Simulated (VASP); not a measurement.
# KLuS2 (e600) (R-3m) in VASP: a series of runs, part 2 of 2

VASP 6.6.1.

### Step 3. Relaxation of cell and atoms, PBEsol

This run uses another cell than the first one, of 24.61 Å³/atom, 1.028 times its volume.

The input, INCAR:

```
PREC = Accurate ; ENCUT = 600
EDIFF = 1E-6 ; ISMEAR = 0
SIGMA = 0.02 ; LREAL = False
LASPH = True ; NELM = 100
ALGO = Normal ; ISIF = 3
LWAVE = False ; LCHARG = False
GGA = PS ; IBRION = 2
NSW = 100 ; EDIFFG = -0.002
```

The input, KPOINTS:

```
Automatic mesh
0
Gamma
  9 9 9
```

The input, POSCAR:

```
KLuS2
1.0
    1.9745000000      1.1399781065      7.2903333333
   -1.9745000000      1.1399781065      7.2903333333
    0.0000000000     -2.2799562130      7.2903333333
K Lu S
1 1 2
Direct
    0.0000000000      0.0000000000      0.0000000000
    0.5000000000      0.5000000000      0.5000000000
    0.2336900000      0.2336900000      0.2336900000
    0.7663100000      0.7663100000      0.7663100000
```

Potentials or basis: VASP PAW PBE potentials, release 64 (K_sv, Lu, S).

On the command line:

```bash
> cat potpaw_PBE.64/K_sv/POTCAR potpaw_PBE.64/Lu/POTCAR potpaw_PBE.64/S/POTCAR > POTCAR
> mpirun -np 1 vasp_std > vasp.out
```

OUTCAR:

```text
PREC = Accurate
   ENCUT = 600
   EDIFF = 1E-6
   ISMEAR = 0
   LREAL = False
   LASPH = True
   NELM = 100
   ISIF = 3
   GGA = PS
   IBRION = 2
   NSW = 100
   EDIFFG = -0.002

 ion  position               nearest neighbor table
   1  0.000  0.000  0.000-   4 3.15   3 3.15   4 3.15   4 3.15   3 3.15   3 3.15
   2  0.500  0.500  0.500-   3 2.71   4 2.71   3 2.71   3 2.71   4 2.71   4 2.71
   3  0.234  0.234  0.234-   2 2.71   2 2.71   2 2.71   1 3.15   1 3.15   1 3.15
   4  0.766  0.766  0.766-   2 2.71   2 2.71   2 2.71   1 3.15   1 3.15   1 3.15

  LATTYP: Found a trigonal (rhomboedric) cell.
 ALAT       =     7.6385313015
 COS(alpha) =     0.8663636681

  Lattice vectors:

 A1 = (   1.9745000000,   1.1399781065,   7.2903333333)
[... 374 lines left out ...]

 number of electron      46.0000000 magnetization

 Free energy of the ion-electron system (eV)
  ---------------------------------------------------
  ext. energy  EPLUGINS =         0.00000000
  ---------------------------------------------------
  free energy    TOTEN  =       -22.35496592 eV

  energy without entropy =      -22.35496592  energy(sigma->0) =      -22.35496592

 E-fermi :   2.0531     XC(G=0):  -9.6186

 val. band max:        1.8556887460   @ k =   0.0000   0.0000   0.0000
 cond. band min:       3.9939299896   @ k =  -0.4444  -0.4444   0.1111
 fundamental gap:      2.1382412436
 Fermi energy:         2.0531348951

 k-point     1 :       0.0000    0.0000    0.0000
  band No.  band energies     occupation
      1     -53.0798      2.00000
      2     -27.0743      2.00000
      3     -23.8262      2.00000
      4     -23.7104      2.00000
      5     -23.7104      2.00000
      6     -10.9074      2.00000
[... 709 lines left out ...]
     26       7.1551      0.00000
     27       7.4810      0.00000

 [... further k-points ...]
[... 5 lines left out ...]
  --------------------------------------------------------------------------------------
  -------------------------------------------------------------------------------------
  Total       -0.0019799     -0.0019799      0.0052615      0.0000000      0.0000000      0.0000000
  in kB       -0.0329994     -0.0329994      0.0876930      0.0000000      0.0000000      0.0000000
  external PRESSURE =       0.0072314 kB  Pullay stress =       0.0000000 kB
[... 19 lines left out ...]
  FREE ENERGIE OF THE ION-ELECTRON SYSTEM (eV)
  ---------------------------------------------------
  free  energy   TOTEN  =       -22.3549659187 eV

  energy  without entropy=      -22.3549659187  energy(sigma->0) =      -22.35496592

 reached required accuracy - stopping structural energy minimisation
```

OSZICAR:

```text
N       E                     dE             d eps       ncg     rms          rms(c)
DAV:   1     0.380765017367E+03    0.38077E+03   -0.21652E+04  6182   0.494E+03
DAV:   2     0.295891068763E+02   -0.35118E+03   -0.34024E+03  5308   0.663E+02
DAV:   3    -0.197940905452E+02   -0.49383E+02   -0.47872E+02  6177   0.154E+02
[... 135 lines left out ...]
DAV:   1    -0.223549668577E+02   -0.56084E-06   -0.10869E-05  7702   0.352E-02    0.660E-03
DAV:   2    -0.223549660563E+02    0.80138E-06   -0.14911E-06  3186   0.376E-02
  17 F= -.22354966E+02 E0= -.22354966E+02  d E =-.298140E-06
       N       E                     dE             d eps       ncg     rms          rms(c)
DAV:   1    -0.223549660181E+02    0.83965E-06   -0.57730E-06  6789   0.380E-02    0.331E-03
DAV:   2    -0.223549659187E+02    0.99384E-07   -0.66167E-07  2369   0.265E-02
  18 F= -.22354966E+02 E0= -.22354966E+02  d E =-.160489E-06
```

It took 1.8 h on 1 thread of AMD EPYC 9R45 (Zen 5), shared host; peak memory 0.84 GiB.

What came out:

```yaml
Free_energy: -22.3550 eV
Relaxed_volume: 24.03 Å³/atom
Relaxed_cell: a = 7.591 Å, b = 7.591 Å, c = 7.591 Å, α = 29.88°, β = 29.88°, γ = 29.88°
Space_group_after_relaxing_to_0.05_Å: R-3m (No. 166)
Energy_gained_by_relaxing: 3.1 meV/atom
Ionic_steps: 18
Pressure_after_relaxing: 0.0 GPa
Band_gap_on_the_k_mesh: 2.14 eV, indirect (least direct gap 3.00 eV)
```

Step by step:
```
step  energy change (eV)  largest force (eV/Å)  pressure (GPa)  volume (Å³)
   1              0.0000                0.1819           -1.50        98.46
   2             -0.0102                0.0800            0.64        95.22
   3             -0.0122                0.0020            0.04        96.13
   4             -0.0122                0.0022           -0.03        96.19
   5             -0.0123                0.0034           -0.03        96.19
   6             -0.0123                0.0051           -0.03        96.19
   7             -0.0123                0.0008           -0.02        96.12
   8             -0.0123                0.0064            0.03        96.06
   9             -0.0123                0.0027            0.05        96.10
  10             -0.0123                0.0008            0.04        96.12
  11             -0.0123                0.0008            0.03        96.12
  12             -0.0123                0.0027           -0.03        96.19
  13             -0.0123                0.0003           -0.02        96.14
  14             -0.0123                0.0000           -0.01        96.13
  15             -0.0123                0.0004            0.05        96.13
  16             -0.0123                0.0005           -0.05        96.13
  17             -0.0123                0.0012            0.03        96.13
  18             -0.0123                0.0005            0.00        96.13
```

Final structure:
```
CELL_PARAMETERS angstrom
1.95682 1.12977 7.24709
-1.95682 1.12977 7.24709
0.00000 -2.25954 7.24709
ATOMIC_POSITIONS crystal
K 0.00000 0.00000 0.00000
Lu 0.50000 0.50000 0.50000
S 0.23340 0.23340 0.23340
S 0.76660 0.76660 0.76660
```

Caveat: the PAW data sets were made with another functional, which shifts forces and pressure a little; spin-orbit coupling is left out, which moves the levels of the heavy elements.

### Step 4. Single point, PBEsol

This run uses another cell than the first one, of 24.61 Å³/atom, 1.028 times its volume.

The input, INCAR:

```
SYSTEM = KLuS2
PREC = Accurate
ENCUT = 520
EDIFF = 1E-6
ISMEAR = 0
SIGMA = 0.1
LREAL = .False.
LASPH = .True.
NELM = 100
ALGO = Normal
ISIF = 2
LWAVE = .False.
LCHARG = .False.
GGA = PS
NBANDS = 31
```

The input, KPOINTS:

```
regular mesh
0
Gamma
  6 6 6
  0 0 0
```

POSCAR is that of step 3.

Potentials or basis: VASP PAW PBE potentials, release 64 (K_sv, Lu, S).

On the command line:

```bash
> cat potpaw_PBE.64/K_sv/POTCAR potpaw_PBE.64/Lu/POTCAR potpaw_PBE.64/S/POTCAR > POTCAR
> mpirun -np 1 vasp_std > vasp.out
```

OUTCAR:

```text
SYSTEM = KLuS2
   PREC = Accurate
   ENCUT = 520
   EDIFF = 1E-6
   ISMEAR = 0
   LREAL = .False.
   LASPH = .True.
   NELM = 100
   ISIF = 2
   GGA = PS

 ion  position               nearest neighbor table
   1  0.000  0.000  0.000-   4 3.15   3 3.15   4 3.15   4 3.15   3 3.15   3 3.15
   2  0.500  0.500  0.500-   3 2.71   4 2.71   3 2.71   3 2.71   4 2.71   4 2.71
   3  0.234  0.234  0.234-   2 2.71   2 2.71   2 2.71   1 3.15   1 3.15   1 3.15
   4  0.766  0.766  0.766-   2 2.71   2 2.71   2 2.71   1 3.15   1 3.15   1 3.15

  LATTYP: Found a trigonal (rhomboedric) cell.
 ALAT       =     7.6385313015
 COS(alpha) =     0.8663636681

  Lattice vectors:

 A1 = (   1.9745000000,   1.1399781065,   7.2903333333)
 A2 = (  -1.9745000000,   1.1399781065,   7.2903333333)
 A3 = (   0.0000000000,  -2.2799562130,   7.2903333333)

Analysis of symmetry for initial positions (statically):
=====================================================================
 Subroutine PRICEL returns:
 Original cell was already a primitive cell.

 Routine SETGRP: Setting up the symmetry group for a
 trigonal (rhombohedral) supercell.

[... 172 lines left out ...]

 val. band max:        1.6826688336   @ k =   0.0000   0.0000   0.0000
 cond. band min:       3.8465831202   @ k =   0.5000   0.5000   0.0000
 fundamental gap:      2.1639142866
 Fermi energy:         2.2390648409

 k-point     1 :       0.0000    0.0000    0.0000
  band No.  band energies     occupation
      1     -53.3325      2.00000
      2     -27.2266      2.00000
      3     -24.0621      2.00000
      4     -23.9529      2.00000
      5     -23.9529      2.00000
      6     -11.0299      2.00000
[... 805 lines left out ...]
     30       8.7722      0.00000
     31       8.9345      0.00000

 [... further k-points ...]

------------------------ aborting loop because EDIFF is reached ----------------------------------------

  FORCE on cell =-STRESS in cart. coord.  units (eV):
  Direction    XX          YY          ZZ          XY          YZ          ZX
  --------------------------------------------------------------------------------------
  -------------------------------------------------------------------------------------
  Total       -0.9501141     -0.9501141     -0.8541456      0.0000000     -0.0000000      0.0000000
  in kB      -15.4608747    -15.4608747    -13.8992132      0.0000000     -0.0000000      0.0000000
  external PRESSURE =     -14.9403209 kB  Pullay stress =       0.0000000 kB

 VOLUME and BASIS-vectors are now :
 -----------------------------------------------------------------------------
  energy-cutoff  :      520.00
  volume of cell :       98.46
      direct lattice vectors                 reciprocal lattice vectors
     1.974500000  1.139978107  7.290333333     0.253228665  0.146201638  0.045722646
    -1.974500000  1.139978107  7.290333333    -0.253228665  0.146201638  0.045722646
     0.000000000 -2.279956213  7.290333333     0.000000000 -0.292403276  0.045722646

 POSITION                                       TOTAL-FORCE (eV/Angst)
 -----------------------------------------------------------------------------------
      0.00000      0.00000      0.00000        -0.000000     -0.000000      0.000000
      0.00000      0.00000     10.93550         0.000000     -0.000000      0.000000
      0.00000      0.00000      5.11103        -0.000000     -0.000000     -0.181019
      0.00000      0.00000     16.75997        -0.000000      0.000000      0.181019
 -----------------------------------------------------------------------------------
    total drift:                                0.000000      0.000000     -0.000000

  FREE ENERGIE OF THE ION-ELECTRON SYSTEM (eV)
  ---------------------------------------------------
  free  energy   TOTEN  =       -22.3396812890 eV

  energy  without entropy=      -22.3396812890  energy(sigma->0) =      -22.33968129
```

stdout:

```text
POSCAR found type information on POSCAR K LuS
 POSCAR found :  3 types and       4 ions
 scaLAPACK will be used
 -----------------------------------------------------------------------------
|                                                                             |
|                                                                             |
|     You enforced a specific xc type in the INCAR file but a different       |
|     I HOPE YOU KNOW WHAT YOU ARE DOING!                                     |
|                                                                             |
 -----------------------------------------------------------------------------

 LDA part: xc-table for (Slater+PW92), standard interpolation
 POSCAR, INCAR and KPOINTS ok, starting setup
 FFT: planning ... GRIDC
 FFT: planning ... GRID_SOFT
 FFT: planning ... GRID
 WAVECAR not read
 entering main loop
```

Run time: 4.4 min. Hardware: 1 thread of AMD EPYC 9R45 (Zen 5), shared host; peak memory 0.53 GiB.

What came out:

```
Free energy            : -22.3397 eV
Pressure               : -1.5 GPa
Largest force          : 0.181 eV/Å
Band gap on the k mesh : 2.16 eV, indirect (least direct gap 3.01 eV)
```

Forces on the atoms (eV/Å):
```
K    0.000  0.000  0.000
Lu   0.000  0.000  0.000
S    0.000  0.000 -0.181
S    0.000  0.000  0.181
```

Stress tensor (GPa, compression positive):
```
-1.55  0.00  0.00
 0.00 -1.55  0.00
 0.00  0.00 -1.39
```

Caveat: the PAW data sets were made with another functional, which shifts forces and pressure a little; spin-orbit coupling is left out, which moves the levels of the heavy elements.

### Step 5. Overview

```tsv
task	cell	k mesh	cutoff (eV)	smearing	gap on the mesh (eV)	pressure (GPa)	largest force (eV/Å)
single point	a = 7.581 Å, angles 29.9°, 4 atoms	9 × 9 × 9	520	gaussian 0.02 eV	2.13	0.2	0.02
relaxation of cell and atoms	relaxed from a = 7.639 Å, angles 30.0°, 4 atoms	9 × 9 × 9	600	gaussian 0.02 eV	2.14	0.0	-
single point	a = 7.639 Å, angles 30.0°, 4 atoms	6 × 6 × 6	520	gaussian 0.1 eV	2.16	-1.5	0.18
```

Alike in all rows: level PBEsol; potentials or basis VASP PAW PBE potentials, release 64 (K_sv, Lu, S); no spin polarisation.

Caveats: the PAW data sets were made with another functional, which shifts forces and pressure a little; spin-orbit coupling is left out, which moves the levels of the heavy elements.

Total energies depend on the potentials used, so only differences within one code and one set of settings carry meaning.
